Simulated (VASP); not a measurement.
# CdHg (P-3m1) in VASP: single point with PBE

Aim: the single point of CdHg with PBE.

Program: VASP 6.6.1. These are calculated values, not measurements. Logs are shortened: lines on timing, memory, paths and dates and some standing lists are left out, and cuts for length are marked.

**1. The cell of the first run**

The structure is trigonal, space group P-3m1 (No. 164). Conventional cell: a = 3.182 Å, b = 3.182 Å, c = 9.868 Å, α = 90.00°, β = 90.00°, γ = 120.00°. Hg (site symmetry 3m) has 9 Hg at 3.10 to 3.18 Å and 3 Cd at 3.12 Å as nearest neighbours. Cd (site symmetry 3m) is surrounded by 9 Cd at 2.96 to 3.18 Å and 3 Hg at 3.12 Å.

The cell comes from a database or a generator and needn't be the stable form of this composition.

**2. Single point, PBE (Mg replaced by Hg, lengths x 0.981, strained and moved within the space group)**

The input, INCAR:

```
  ALGO = Normal
  EDIFF = 1E-7
  ENCUT = 520
  GGA = PE
  ISIF = 2
  ISMEAR = 0
  LASPH = T
  LCHARG = T
  LELF = T
  LREAL = F
  LVHAR = T
  LWAVE = F
  NBANDS = 32
  NELM = 100
  PREC = Accurate
  SIGMA = 0.1
```

The input, KPOINTS:

```
k-points
0
Gamma
  15 15 4
```

The input, POSCAR:

```
CdHg
1.0
    3.1815909281      0.0000000000      0.0000000000
   -1.5907954640      2.7553385682      0.0000000000
    0.0000000000      0.0000000000      9.8678908067
Hg Cd
2 2
Direct
    0.3333333300      0.6666666700      0.6263861620
    0.6666666700      0.3333333300      0.3736138380
    0.6666666700      0.3333333300      0.8823426636
    0.3333333300      0.6666666700      0.1176573364
```

Potentials or basis: VASP PAW PBE potentials, release 64 (Hg, Cd).

Started as:

```console
$ cat potpaw_PBE.64/Hg/POTCAR potpaw_PBE.64/Cd/POTCAR > POTCAR
$ mpirun -np 1 vasp_std > vasp.out
```

OUTCAR:

```text
EDIFF = 1E-7
   ENCUT = 520
   GGA = PE
   ISIF = 2
   ISMEAR = 0
   LASPH = T
   LREAL = F
   NELM = 100
   PREC = Accurate

 ion  position               nearest neighbor table
   1  0.333  0.667  0.626-   2 3.10   2 3.10   2 3.10   3 3.12   3 3.12   3 3.12
   2  0.667  0.333  0.374-   1 3.10   1 3.10   1 3.10   4 3.12   4 3.12   4 3.12
   3  0.667  0.333  0.882-   4 2.96   4 2.96   4 2.96   1 3.12   1 3.12   1 3.12
   4  0.333  0.667  0.118-   3 2.96   3 2.96   3 2.96   2 3.12   2 3.12   2 3.12

  LATTYP: Found a hexagonal cell.
 ALAT       =     3.1815909281
 C/A-ratio  =     3.1015586320

  Lattice vectors:

 A1 = (   3.1815909281,   0.0000000000,   0.0000000000)
 A2 = (  -1.5907954640,   2.7553385682,   0.0000000000)
 A3 = (   0.0000000000,   0.0000000000,   9.8678908067)

Analysis of symmetry for initial positions (statically):
=====================================================================
 Subroutine PRICEL returns:
 Original cell was already a primitive cell.

 Routine SETGRP: Setting up the symmetry group for a
 hexagonal supercell.

 Subroutine GETGRP returns: Found 12 space group operations
 (whereof 12 operations were pure point group operations)
 out of a pool of 24 trial point group operations.

The static configuration has the point symmetry D_3d.

Analysis of symmetry for dynamics (positions and initial velocities):
=====================================================================
 Subroutine PRICEL returns:
 Original cell was already a primitive cell.

 Routine SETGRP: Setting up the symmetry group for a
 hexagonal supercell.

 Subroutine GETGRP returns: Found 12 space group operations
 (whereof 12 operations were pure point group operations)
 out of a pool of 24 trial point group operations.

The dynamic configuration has the point symmetry D_3d.

 Subroutine INISYM returns: Found 12 space group operations
 (whereof 12 operations are pure point group operations),
 and found     1 'primitive' translations

----------------------------------------------------------------------------------------

                                     Primitive cell

  volume of cell :      86.5055

  direct lattice vectors                    reciprocal lattice vectors
     3.181590928  0.000000000  0.000000000     0.314308163  0.181465903  0.000000000
    -1.590795464  2.755338568  0.000000000     0.000000000  0.362931805  0.000000000
     0.000000000  0.000000000  9.867890807     0.000000000  0.000000000  0.101338778

  length of vectors
     3.181590928  3.181590928  9.867890807     0.362931805  0.362931805  0.101338778

  position of ions in fractional coordinates (direct lattice)
     0.333333330  0.666666670  0.626386162
     0.666666670  0.333333330  0.373613838
     0.666666670  0.333333330  0.882342664
     0.333333330  0.666666670  0.117657336

  ion indices of the primitive-cell ions
   primitive index   ion index
                 1           1
                 2           2
                 3           3
                 4           4

----------------------------------------------------------------------------------------

 KPOINTS: k-points

Automatic generation of k-mesh.
 Grid dimensions read from file:
 generate k-points for:   15   15    4

 Generating k-lattice:

  Cartesian coordinates                     Fractional coordinates (reciprocal lattice)
     0.020953878  0.012097727  0.000000000     0.066666667  0.000000000  0.000000000
     0.000000000  0.024195454  0.000000000     0.000000000  0.066666667  0.000000000
     0.000000000  0.000000000  0.025334695     0.000000000  0.000000000  0.250000000

  Length of vectors
     0.024195454  0.024195454  0.025334695

  Shift w.r.t. Gamma in fractional coordinates (k-lattice)
     0.000000000  0.000000000  0.000000000

 Subroutine IBZKPT returns following result:
 ===========================================

 Found    100 irreducible k-points:

 Following reciprocal coordinates:
            Coordinates               Weight
  0.000000  0.000000  0.000000      1.000000
  0.066667  0.000000  0.000000      6.000000
  0.133333  0.000000  0.000000      6.000000
  0.200000  0.000000  0.000000      6.000000
  0.266667  0.000000  0.000000      6.000000
  0.333333  0.000000  0.000000      6.000000
[... 16 lines left out ...]
  0.333333  0.200000  0.000000     12.000000
  0.400000  0.200000  0.000000      6.000000
 [... further k-points ...]
   k-points           NKPTS =    100   k-points in BZ     NKDIM =    100   number of bands    NBANDS=     32
   number of dos      NEDOS =    301   number of ions     NIONS =      4
   total plane-waves  NPLWV =  46080
   dimension x,y,z NGX =    24 NGY =   24 NGZ =   80
   dimension x,y,z NGXF=    48 NGYF=   48 NGZF=  160
   ions per type =               2   2
   NGX,Y,Z   is equivalent  to a cutoff of  12.54, 12.54, 13.48 a.u.
   NGXF,Y,Z  is equivalent  to a cutoff of  25.08, 25.08, 26.96 a.u.
 SYSTEM =  unknown system
   PREC   = accura    normal or accurate (medium, high low for compatibility)
   ISTART =      0    job   : 0-new  1-cont  2-samecut
   ICHARG =      2    charge: 1-file 2-atom 10-const
   ISPIN  =      1    spin polarized calculation?
   LNONCOLLINEAR =      F non collinear calculations
   LSORBIT =      F    spin-orbit coupling
   LASPH  =      T    aspherical Exc in radial PAW
   ENCUT  =  520.0 eV  38.22 Ry    6.18 a.u.   5.92  5.92 18.35*2*pi/ulx,y,z
   NELM   =    100;   NELMIN=  2; NELMDL= -5     # of ELM steps
   EDIFF  = 0.1E-06   stopping-criterion for ELM
   LREAL  =      F    real-space projection
   EDIFFG = 0.1E-05   stopping-criterion for IOM
   NSW    =      0    number of steps for IOM
   IBRION =     -1    ionic relax: 0-MD 1-quasi-New 2-CG
   NFREE  =      0    steps in history (QN), initial steepest desc. (CG)
   ISIF   =      2    stress and relaxation
   ISYM   =      2    0-nonsym 1-usesym 2-fastsym
   POTIM  = 0.5000    time-step for ionic-motion
   TEBEG  =    0.0;   TEEND  =   0.0 temperature during run
   PSTRESS=    0.0 pullay stress
   NELECT =      48.0000    total number of electrons
   NUPDOWN=      -1.0000    fix difference up-down
   EMIN   =  10.00;   EMAX   =-10.00  energy-range for DOS
   EFERMI =   0.00;   METHOD = LEGACY
   ISMEAR =     0;   SIGMA  =   0.10  broadening in eV -4-tet -1-fermi 0-gaus
   EFERMI_NEDOS =   21; number of points for ismear=-14 and -15
   IALGO  =     38    algorithm
   IMIX   =      4    mixing-type and parameters
     AMIX     =   0.40;   BMIX     =  1.00
     AMIX_MAG =   1.60;   BMIX_MAG =  1.00
  volume/ion in A,a.u.               =      21.63       145.94
  Fermi-wavevector in a.u.,A,eV,Ry     =   1.345264  2.542179 24.622925  1.809734
  Thomas-Fermi vector in A             =   2.473191
   LORBIT       =      0    0 simple, 1 ext, 2 COOP (PROOUT), +10 PAW based schemes
   GGA     = PE    functional components
   LHFCALC =     F    Hartree Fock is set to
   AEXX    =    0.0000 exact exchange contribution
   IVDW    =     0    specifies the selected vdW correction
   LEPSILON=     F    determine dielectric tensor
   LRPA    =     F    only Hartree local field effects (RPA)
 non-spin polarized calculation
 Gauss-broadening in eV      SIGMA  =   0.10
  energy-cutoff  :      520.00
  volume of cell :       86.51
 maximum number of plane-waves:      2347
   NGX = 11   NGY = 11   NGZ = 37

 number of electron      48.0000000 magnetization

 Free energy of the ion-electron system (eV)
  ---------------------------------------------------
  ext. energy  EPLUGINS =         0.00000000
  ---------------------------------------------------
  free energy    TOTEN  =        -1.45755927 eV

  energy without entropy =       -1.45113103  energy(sigma->0) =       -1.45434515

 E-fermi :   3.3066     XC(G=0): -11.1958

 val. band max:        3.2852715064   @ k =   0.4000   0.1333   0.0000
 cond. band min:       3.3320530550   @ k =   0.2667   0.0000   0.0000
 fundamental gap:      0.0467815486
 Fermi energy:         3.3066180246

 k-point     1 :       0.0000    0.0000    0.0000
  band No.  band energies     occupation
      1      -6.4064      2.00000
      2      -6.2702      2.00000
      3      -5.9470      2.00000
      4      -5.9470      2.00000
      5      -5.9468      2.00000
      6      -5.9468      2.00000
[... 24 lines left out ...]
     31      16.2837      0.00000
     32      16.3661      0.00000

 k-point     2 :       0.0667    0.0000    0.0000
  band No.  band energies     occupation
      1      -6.3825      2.00000
      2      -6.1939      2.00000
      3      -5.9631      2.00000
      4      -5.9547      2.00000
      5      -5.9319      2.00000
      6      -5.9177      2.00000
[... 24 lines left out ...]
     31      15.4855      0.00000
     32      15.6711      0.00000

 k-point     3 :       0.1333    0.0000    0.0000
  band No.  band energies     occupation
      1      -6.3340      2.00000
      2      -6.0811      2.00000
      3      -5.9854      2.00000
      4      -5.9349      2.00000
      5      -5.8951      2.00000
      6      -5.8379      2.00000
[... 24 lines left out ...]
     31      13.4646      0.00000
     32      15.2479      0.00000

 k-point     4 :       0.2000    0.0000    0.0000
  band No.  band energies     occupation
      1      -6.3221      2.00000
      2      -6.1335      2.00000
      3      -5.9435      2.00000
      4      -5.9077      2.00000
      5      -5.8699      2.00000
      6      -5.7703      2.00000
[... 24 lines left out ...]
     31      12.3325      0.00000
     32      14.5268      0.00000

 k-point     5 :       0.2667    0.0000    0.0000
  band No.  band energies     occupation
      1      -6.3647      2.00000
      2      -6.2323      2.00000
      3      -6.0282      2.00000
      4      -5.8926      2.00000
      5      -5.8770      2.00000
      6      -5.7686      2.00000
[... 584 lines left out ...]
     31       9.2836      0.00000
     32      12.9038      0.00000

 k-point    22 :       0.2667    0.2000    0.0000
  band No.  band energies     occupation
      1      -6.3169      2.00000
      2      -6.2887      2.00000
      3      -6.1545      2.00000
      4      -5.9660      2.00000
      5      -5.9099      2.00000
      6      -5.7260      2.00000
[... 24 lines left out ...]
     31       8.4341      0.00000
     32      11.2324      0.00000

 k-point    23 :       0.3333    0.2000    0.0000
  band No.  band energies     occupation
      1      -6.3612      2.00000
      2      -6.2893      2.00000
      3      -6.1846      2.00000
      4      -6.0131      2.00000
      5      -5.9036      2.00000
      6      -5.6583      2.00000
[... 24 lines left out ...]
     31       8.0330      0.00000
     32       9.5611      0.00000

 k-point    24 :       0.4000    0.2000    0.0000
  band No.  band energies     occupation
      1      -6.3794      2.00000
      2      -6.2848      2.00000
      3      -6.1967      2.00000
      4      -6.0330      2.00000
      5      -5.9038      2.00000
      6      -5.5993      2.00000
[... 24 lines left out ...]
     31       7.9871      0.00000
     32       8.5426      0.00000

 [... further k-points ...]
[... 5 lines left out ...]
  --------------------------------------------------------------------------------------
  -------------------------------------------------------------------------------------
  Total        3.2379866      3.2379866      3.6049087      0.0000000      0.0000000      0.0000000
  in kB       59.9710961     59.9710961     66.7668990      0.0000000      0.0000000      0.0000000
  external PRESSURE =      62.2363637 kB  Pullay stress =       0.0000000 kB

 VOLUME and BASIS-vectors are now :
 -----------------------------------------------------------------------------
  energy-cutoff  :      520.00
  volume of cell :       86.51
      direct lattice vectors                 reciprocal lattice vectors
     3.181590928  0.000000000  0.000000000     0.314308163  0.181465903  0.000000000
    -1.590795464  2.755338568  0.000000000     0.000000000  0.362931805  0.000000000
     0.000000000  0.000000000  9.867890807     0.000000000  0.000000000  0.101338778

 POSITION                                       TOTAL-FORCE (eV/Angst)
 -----------------------------------------------------------------------------------
     -0.00000      1.83689      6.18111        -0.000000     -0.000000      0.216515
      1.59080      0.91845      3.68678         0.000000      0.000000     -0.216515
      1.59080      0.91845      8.70686         0.000000     -0.000000     -0.384716
     -0.00000      1.83689      1.16103        -0.000000      0.000000      0.384716
 -----------------------------------------------------------------------------------
    total drift:                                0.000000      0.000000     -0.000000

  FREE ENERGIE OF THE ION-ELECTRON SYSTEM (eV)
  ---------------------------------------------------
  free  energy   TOTEN  =        -1.4575592671 eV

  energy  without entropy=       -1.4511310267  energy(sigma->0) =       -1.45434515
```

Wall time 2.8 min (1 thread of Intel Xeon Platinum 8488C (Sapphire Rapids), shared host); peak memory 0.37 GiB.

Results:

```yaml
Free_energy: -1.4576 eV
Pressure: 6.2 GPa
Largest_force: 0.385 eV/Å
Band_gap_on_the_k_mesh: none (metal or under the smearing width)
```

Forces on the atoms (eV/Å):
```
Hg   0.000  0.000  0.217
Hg   0.000  0.000 -0.217
Cd   0.000  0.000 -0.385
Cd   0.000  0.000  0.385
```
